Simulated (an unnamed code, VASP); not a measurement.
# Cross-check of ZrO2 between VASP and the unnamed code, part 3 of 3

One calculation is typed for both programs; each brings its own data sets. How far apart do they land? The cell is taken from a series of runs on this material, whose earlier steps may have relaxed, scaled, displaced or heated it; both programs get it as it stands.

VASP 6.6.1 and the unnamed code.

So far: Set-up; VASP: zone-centre phonons, PBE.

## 3. The unnamed code: zone-centre phonons, PBE

Level of this step: the unnamed code beside VASP: Kohn-Sham DFT, plane waves, PBE (unnamed code).

The unnamed code runs on its PAW soft_1 files.

The same cell, functional and mesh now go to the unnamed code, which takes its cutoff from its data sets.

Contents of input.yaml:

```yaml
crystal:
  lattice:
    - [3.5440855728, 0.0, 0.0]
    - [0.0, 3.5440855728, 0.0]
    - [0.0, 0.0, 5.0741850318]
  atoms:
    - { symbol: O, position: [0.0, 0.5, 0.2119525735] }
    - { symbol: O, position: [0.0, 0.5, 0.7119525735] }
    - { symbol: O, position: [0.5, 0.0, 0.2880474265] }
    - { symbol: O, position: [0.5, 0.0, 0.7880474265] }
    - { symbol: Zr, position: [0.0, 0.0, 0.0] }
    - { symbol: Zr, position: [0.5, 0.5, 0.5] }
kpoints:
  mp_grid: { grid: [8, 8, 6] }
hamiltonian:
  xc: pbe
  pseudopotentials: { kind: paw, paw: { folder: soft_1 } }
scf:
  occupations: { method: fixed }
output:
  eigenvalues: true
phonons:
  method: dfpt
  dielectric: true
  rigid_motions: translations
```

Started as:

```sh
$ dft run input.yaml --threads 4 --pin off --max-ram 16384MiB --backend cpu --events-out ev --progress --plain --runs-dir out
```

Numbers of over 12 decimals in the logs are rounded to 6 here.

Output:

```text
Engine: dft, aarch64-unknown-linux-gnu
Pseudopotentials: kind: paw
Pseudopotential: O, paw, valence charge 6, recommended cutoff 420 eV (normal), soft_1/O.paw
Pseudopotential: Zr, paw, valence charge 12, recommended cutoff 420 eV (normal), soft_1/Zr.paw
Functional definition: PBE
  parameter kappa = 0.804
  parameter beta = 0.066725
  exchange = pbe_x(kappa = kappa, mu = beta*pi^2/3)
  correlation = pbe_c(beta = beta)
Crystal: 6 atoms, lattice volume = 63.735 Å³
Basis set: ecut = 420 eV, 1245 PW (Γ), exchange–correlation on 48×48×72 points (8 copies of the dense FFT grid, shifted against one another)
Bands: 30, of which v1, the nominal top of the filled ones, is band 24 counted from 1 (23 counted from 0)
Symmetry: 16 space group operations
k-points: 196 of 384 (irreducible under 1 space group operation, time reversal used)
Non-local potential: O, projectors of the file, l = 0: 2, l = 1: 2, l = 2: 1
Non-local potential: Zr, projectors of the file, l = 0: 3, l = 1: 2, l = 2: 2, l = 3: 1
PAW form: soft (Blöchl's): semilocal exchange-correlation on the pseudo side does not see the compensation charge
PAW one-centre angular grid: O, 110 points (default); XC on 64 Gauss nodes
PAW one-centre angular grid: Zr, 590 points (default); XC on 64 Gauss nodes
Initial density: superposition of atomic densities (chi_scale 0.1, normalization cell, long waves kept (reshape's long-wave potential 0.00 eV rms))
Initial wavefunctions: pseudopotential atomic-orbital guess
Functional: x = pbe(κ = 0.804, μ = 0.219515), c = pbe(β = 0.066725)
SCF iter   1: F=—  HF=-10647.939732 eV  |F-HF|=—  |Δ(HF+E_count)|=         —  Δρ=6.49e-2  dr2=2.53e0  ethr=3.10e-3  ⟨swp⟩=4.1  Hψ=21794  notcnv=0  defer=411
preconditioner: auto → Resta (q_TF=auto, 2.602 Å⁻¹)  ε∞=4.2  [insulator: Δε(μ)=4.436 eV  Ē_g=17.225 eV  n_scr=20 (ndim 8)  ℏωp=30.9 eV  f_vac=0.000  ε∞_Penn≈4.2]
SCF iter   2: F=—  HF=-10647.667500 eV  |F-HF|=—  |Δ(HF+E_count)|=   2.72e-1  Δρ=3.55e-2  dr2=5.68e-1  ethr=3.10e-3  ⟨swp⟩=2.0  Hψ=10091  notcnv=0  defer=500
SCF iter   3: F=—  HF=-10647.656192 eV  |F-HF|=—  |Δ(HF+E_count)|=   1.13e-2  Δρ=1.51e-2  dr2=1.73e-1  ethr=1.18e-3  ⟨swp⟩=2.1  Hψ=8272  notcnv=0  defer=671
SCF iter   4: F=—  HF=-10647.649820 eV  |F-HF|=—  |Δ(HF+E_count)|=   6.37e-3  Δρ=3.33e-3  dr2=6.33e-3  ethr=3.60e-4  ⟨swp⟩=2.0  Hψ=8998  notcnv=0  defer=782
SCF iter   5: F=—  HF=-10647.655746 eV  |F-HF|=—  |Δ(HF+E_count)|=   5.93e-3  Δρ=6.44e-4  dr2=2.14e-4  ethr=1.32e-5  ⟨swp⟩=2.0  Hψ=8224  notcnv=0  defer=784
SCF iter   6: F=—  HF=-10647.656147 eV  |F-HF|=—  |Δ(HF+E_count)|=   4.01e-4  Δρ=1.28e-4  dr2=6.65e-6  ethr=4.46e-7  ⟨swp⟩=2.2  Hψ=9396  notcnv=0  defer=758
SCF iter   7: F=—  HF=-10647.656159 eV  |F-HF|=—  |Δ(HF+E_count)|=   1.19e-5  Δρ=1.64e-5  dr2=7.61e-8  ethr=1.39e-8  ⟨swp⟩=2.1  Hψ=9779  notcnv=0  defer=392
SCF iter   8: F=—  HF=-10647.656159 eV  |F-HF|=—  |Δ(HF+E_count)|=   9.33e-8  Δρ=2.04e-6  dr2=1.14e-9  ethr=1.59e-10  ⟨swp⟩=2.0  Hψ=10565  notcnv=0  defer=392
SCF iter   9: F=-10647.656159 eV  HF=-10647.656159 eV  |F-HF|=1.95e-10  |Δ(HF+E_count)|=   6.43e-9  Δρ=3.60e-7  dr2=3.85e-11  ethr=1.00e-12  ⟨swp⟩=12.8  Hψ=35424  notcnv=0
SCF 1 converged in 9 iterations: F = -10647.656159 eV  dr2 = 3.85e-11
  greatest PAW one-centre occupation: 0.997 electrons in one spin orbital (limit 2), on the Zr atom at site 5 (counted from 0), in its partial waves of l = 0
DFPT response loops at Γ: preconditioner auto → none (the input reference at scf.mixing.eps_inf says where Resta's filter doesn't serve); β = 0.50; Broyden in place of MSR1
SCF converged after 9 iterations
Free energy (F): -10647.656159 eV
Harris-Foulkes:  -10647.656159 eV  (|F-HF|=1.95e-10)
Internal energy: -10647.656159 eV  (E = F + TS)
E sigma→0 (E₀):  -10647.656159 eV
Fermi energy:    12.154739 eV
--- Per-component energies (eV) ---
  E_band       = -99.615566
  E_kinetic    = 1320.853903
  E_local      = -2187.360289  (includes V_loc(G=0)·N_el)
  E_nonlocal   = 353.775425
  E_hartree    = 757.726611
  E_xc         = -602.703209
  E_vxc        = -740.265938  (∫ρ·V_xc dr)
  E_paw        = -6578.608592  (= ΣΔE_a)
  E_vpaw       = -362.074892  (= ΣTr[D̂ρ^β])
  E_aug_tail   = 0.003054  (compensation charges beyond the density's cutoff)
  E_ewald      = -3711.343061
  E_smearing   = -0.000000  (= −TS)
  E_closure    = -0.000000  (closes the sum)
  Σ components = -10647.656159   (vs F -10647.656159, Δ=0.00e0)
--- Band table (eV; the first three rows and the last of 196) ---
  k-point 0: bands = [... 20 lower, 11.7974, 11.9784, 11.9784, 11.9937, 16.1973, 16.7270, 17.0457, 17.5958, ... 2 higher]
  k-point 1: bands = [... 20 lower, 11.2227, 11.6091, 12.0032, 12.0032, 16.2754, 16.8396, 17.1479, 17.4814, ... 2 higher]
  k-point 2: bands = [... 20 lower, 11.5528, 11.5528, 12.0501, 12.0501, 16.4978, 17.1065, 17.1883, 17.3232, ... 2 higher]
  k-point 195: bands = [... 20 lower, 10.8145, 10.8145, 12.1547, 12.1547, 17.4826, 17.4826, 17.6940, 17.6940, ... 2 higher]
--- Phonons (Γ-DFPT): 5 representative perturbations + reference, on 196 of 384 k-points (Σ response iterations 17) ---
  k mesh reduced under 1 symmetry operation, with k and −k counted as one. Each operation leaves every solved perturbation unchanged. A smaller set is not considered because the run solves the response to a homogeneous field
  ASR residual: 1.807e-4 → 0.000e0 eV/Å²; symmetrization residual: 3.316e-6 eV/Å²
  ASR residual per site (eV/Å²): 1.04e-4 1.04e-4 1.04e-4 1.04e-4 1.81e-4 1.81e-4
  Γ frequencies (cm⁻¹): 0.00 0.00 0.00 151.40 151.40 177.41 177.41 250.40 341.34 343.87 445.79 445.79 493.04 493.04 616.05 665.64 665.64 689.84
  ε∞ (high-frequency dielectric tensor):
        5.710061    -0.000000    -0.000000
       -0.000000     5.710061     0.000000
       -0.000000    -0.000000     5.284895
  ε⁰ (static dielectric tensor: ions relaxed, cell fixed):
       39.559962    -0.000000    -0.000000
       -0.000000    39.559962    -0.000000
       -0.000000    -0.000000    20.272921
  ε⁰ − ε∞ (ionic part):
       33.849901    -0.000000    -0.000000
       -0.000000    33.849901    -0.000000
       -0.000000    -0.000000    14.988026
  softest optical mode at Γ: 151.40 cm⁻¹; the repairs (sum rule, projections) moved no ω² at Γ by more than (1.67 cm⁻¹)²
  Born effective charges Z* (e; rows j = field, columns β = displacement):
    site 0:
        -2.26647   -0.00000   -0.00000
        -0.00000   -3.49622   -0.00000
        -0.00000   -0.00000   -2.60713
    site 1:
        -3.49622   -0.00000   -0.00000
        -0.00000   -2.26647   -0.00000
        -0.00000   -0.00000   -2.60713
    site 2:
        -2.26647   -0.00000   -0.00000
        -0.00000   -3.49622    0.00000
         0.00000    0.00000   -2.60713
    site 3:
        -3.49622   -0.00000   -0.00000
        -0.00000   -2.26647   -0.00000
         0.00000    0.00000   -2.60713
    site 4:
         5.76269    0.00000    0.00000
         0.00000    5.76269    0.00000
        -0.00000   -0.00000    5.21427
    site 5:
[...]
Z* charge neutrality: 3.240e-5 e pre-enforcement
  k-mesh period / interband length: 30.4 Å / 1.46 Å = 20.81 at k = (0.0000, 0.0000, 0.0000), direct gap 4.204 eV — 14 or more, which is no proof of convergence
  optical modes at Γ without the LO–TO term, one row a degenerate level:
      ω (cm⁻¹)  modes    IR ((D/Å)²/amu)
[...]
optical modes at Γ + LO–TO along q̂ = [1.0000, 0.0000, 0.0000]:
      ω (cm⁻¹)  modes    IR ((D/Å)²/amu)
[...]
optical modes at Γ + LO–TO along q̂ = [0.0000, 1.0000, 0.0000]:
      ω (cm⁻¹)  modes    IR ((D/Å)²/amu)
[...]
optical modes at Γ + LO–TO along q̂ = [0.0000, 0.0000, 1.0000]:
      ω (cm⁻¹)  modes    IR ((D/Å)²/amu)
[...]
250.40      1             0.0000
        341.34      1             0.0000
        445.79      2            83.2422
        493.04      2             0.0000
        616.05      1             0.0000
        665.64      2             0.0000
        673.49      1            52.9587
        689.84      1             0.0000
```

Elapsed: 1.7 min, on 4 threads of Arm Neoverse V1, shared host; peak memory 1.6 GiB.

In the SCF lines HF is the Harris–Foulkes energy and dr2 the Hartree energy of the density residual, in eV; the loop may stop once dr2 is under the threshold and the program's other checks hold. Hψ counts applications of the Hamiltonian.

## 4. Differences

Known differences besides the potentials themselves: fixed occupations in the unnamed code, narrow Gaussian smearing in VASP; the cutoff is 420 eV in the unnamed code and 600 eV in VASP. Total energies have different zeros and are not compared.

Compared:

```
                                     quantity  unnamed  VASP  difference
                                        ε∞ xx    5.71   5.71     -0.01 %
                                        ε∞ yy    5.71   5.71     -0.01 %
                                        ε∞ zz    5.28   5.28     +0.04 %
 Born charge of O1 (mean of the diagonal) (e)   -2.79  -2.79        0.00
Born charge of Zr5 (mean of the diagonal) (e)    5.58   5.58        0.00
                   optical mode 1 to 2 (cm⁻¹)   151.4  153.9     -1.62 %
                   optical mode 3 to 4 (cm⁻¹)   177.4  179.2     -1.00 %
                        optical mode 5 (cm⁻¹)   250.4  254.6     -1.65 %
                        optical mode 6 (cm⁻¹)   341.3  342.3     -0.27 %
                        optical mode 7 (cm⁻¹)   343.9  348.3     -1.27 %
                   optical mode 8 to 9 (cm⁻¹)   445.8  453.2     -1.64 %
                 optical mode 10 to 11 (cm⁻¹)   493.0  494.5     -0.30 %
                       optical mode 12 (cm⁻¹)   616.0  618.3     -0.36 %
                 optical mode 13 to 14 (cm⁻¹)   665.6  670.7     -0.75 %
                       optical mode 15 (cm⁻¹)   689.8  691.2     -0.19 %
```

Modes are paired by rising frequency, not by their patterns, so a pair may set unlike modes beside each other; they are those without the splitting of longitudinal modes.

## 5. What came out

| Item | Value |
| --- | --- |
| r.m.s. difference of the optical zone-centre modes, each program's sorted by frequency (zone-centre phonons, PBE) | 3.9 cm⁻¹ |
| difference in optical mode 5 (zone-centre phonons, PBE) | -1.6 % |

In words: The r.m.s. difference of the optical zone-centre modes, each program's sorted by frequency is 3.9 cm⁻¹ (zone-centre phonons, PBE). Among the rows given in per cent, the largest difference of the zone-centre phonons, PBE pair is in optical mode 5, -1.6 %. How closely two codes agree says nothing of how well the functional describes the real material.

[Lines on the potential files, build, host, timing and source positions are cut from VASP's logs without a mark.]

[Logs are printed without paths, hosts, clocks, repeated set-up lines and the standing remarks that a program may print on its own settings, such as how far it seeks lower states.]

[Hosts, paths, dates, database ids (printed as entryN), source tags and the programs' standing remarks are cut or masked in the printed files.]

[VASP runs that did not converge can be left out without a line of their own.]
